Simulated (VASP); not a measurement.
Here is a VASP 6.6.1 calculation.

The input POSCAR:

```
Ca2AsI
1.0
    2.0885742389      1.2058388991      7.0585000000
   -2.0885742389      1.2058388991      7.0585000000
    0.0000000000     -2.4116777981      7.0585000000
Ca As I
2 1 1
Direct
    0.2313000000      0.2313000000      0.2313000000
    0.7687000000      0.7687000000      0.7687000000
    0.5000000000      0.5000000000      0.5000000000
    0.0000000000      0.0000000000      0.0000000000
```

File INCAR.step1:

```
  ALGO = Normal
  EDIFF = 1E-4
  ENCUT = 520
  GGA = PE
  ISMEAR = 0
  LASPH = True
  LCHARG = False
  LREAL = False
  LWAVE = True
  NBANDS = 24
  NELM = 100
  PREC = Accurate
  SIGMA = 0.05
```

Contents of INCAR.step2:

```
  ALGO = Normal
  EDIFF = 1E-6
  ENCUT = 520
  ISIF = 2
  ISMEAR = 0
  ISTART = 1
  LASPH = True
  LCHARG = False
  LMIXTAU = True
  LREAL = False
  LWAVE = False
  METAGGA = R2SCAN
  NBANDS = 24
  NELM = 100
  PREC = Accurate
  SIGMA = 0.05
```

Contents of KPOINTS:

```
k-points
0
Gamma
  6 6 6
```

Potentials or basis: VASP PAW PBE potentials, release 64 (Ca_sv, As, I).

The run is started by

```console
$ cat potpaw_PBE.64/Ca_sv/POTCAR potpaw_PBE.64/As/POTCAR potpaw_PBE.64/I/POTCAR > POTCAR
$ cp INCAR.step1 INCAR
$ mpirun -np 1 vasp_std > vasp.out
$ cp INCAR.step2 INCAR
$ mpirun -np 1 vasp_std > vasp.out
```

Problem. What does it give for the largest force?

Solution. 0.701 eV/Å.

Problem. What does it give for the band gap on the k mesh?

Solution. 1.65 eV, indirect (least direct gap 1.98 eV).

Problem. Predict the pressure.

Solution. 8.2 GPa.

Stress tensor (GPa, compression positive):
```
8.43 0.00 0.00
0.00 8.43 0.00
0.00 0.00 7.80
```

Caveat: the cell differs from its parent crystal (strain -0.050 along x and y, -0.050 along z); the PAW data sets were made with another functional, which shifts forces and pressure a little; spin-orbit coupling is left out, which moves the levels of the heavy elements. A k mesh can miss the band edges.

The r2SCAN single point behind this (4 atoms in its input) needed 10 min of wall time on one MPI rank of Intel Xeon Platinum 8488C (Sapphire Rapids). The host was shared, so the time is rough.
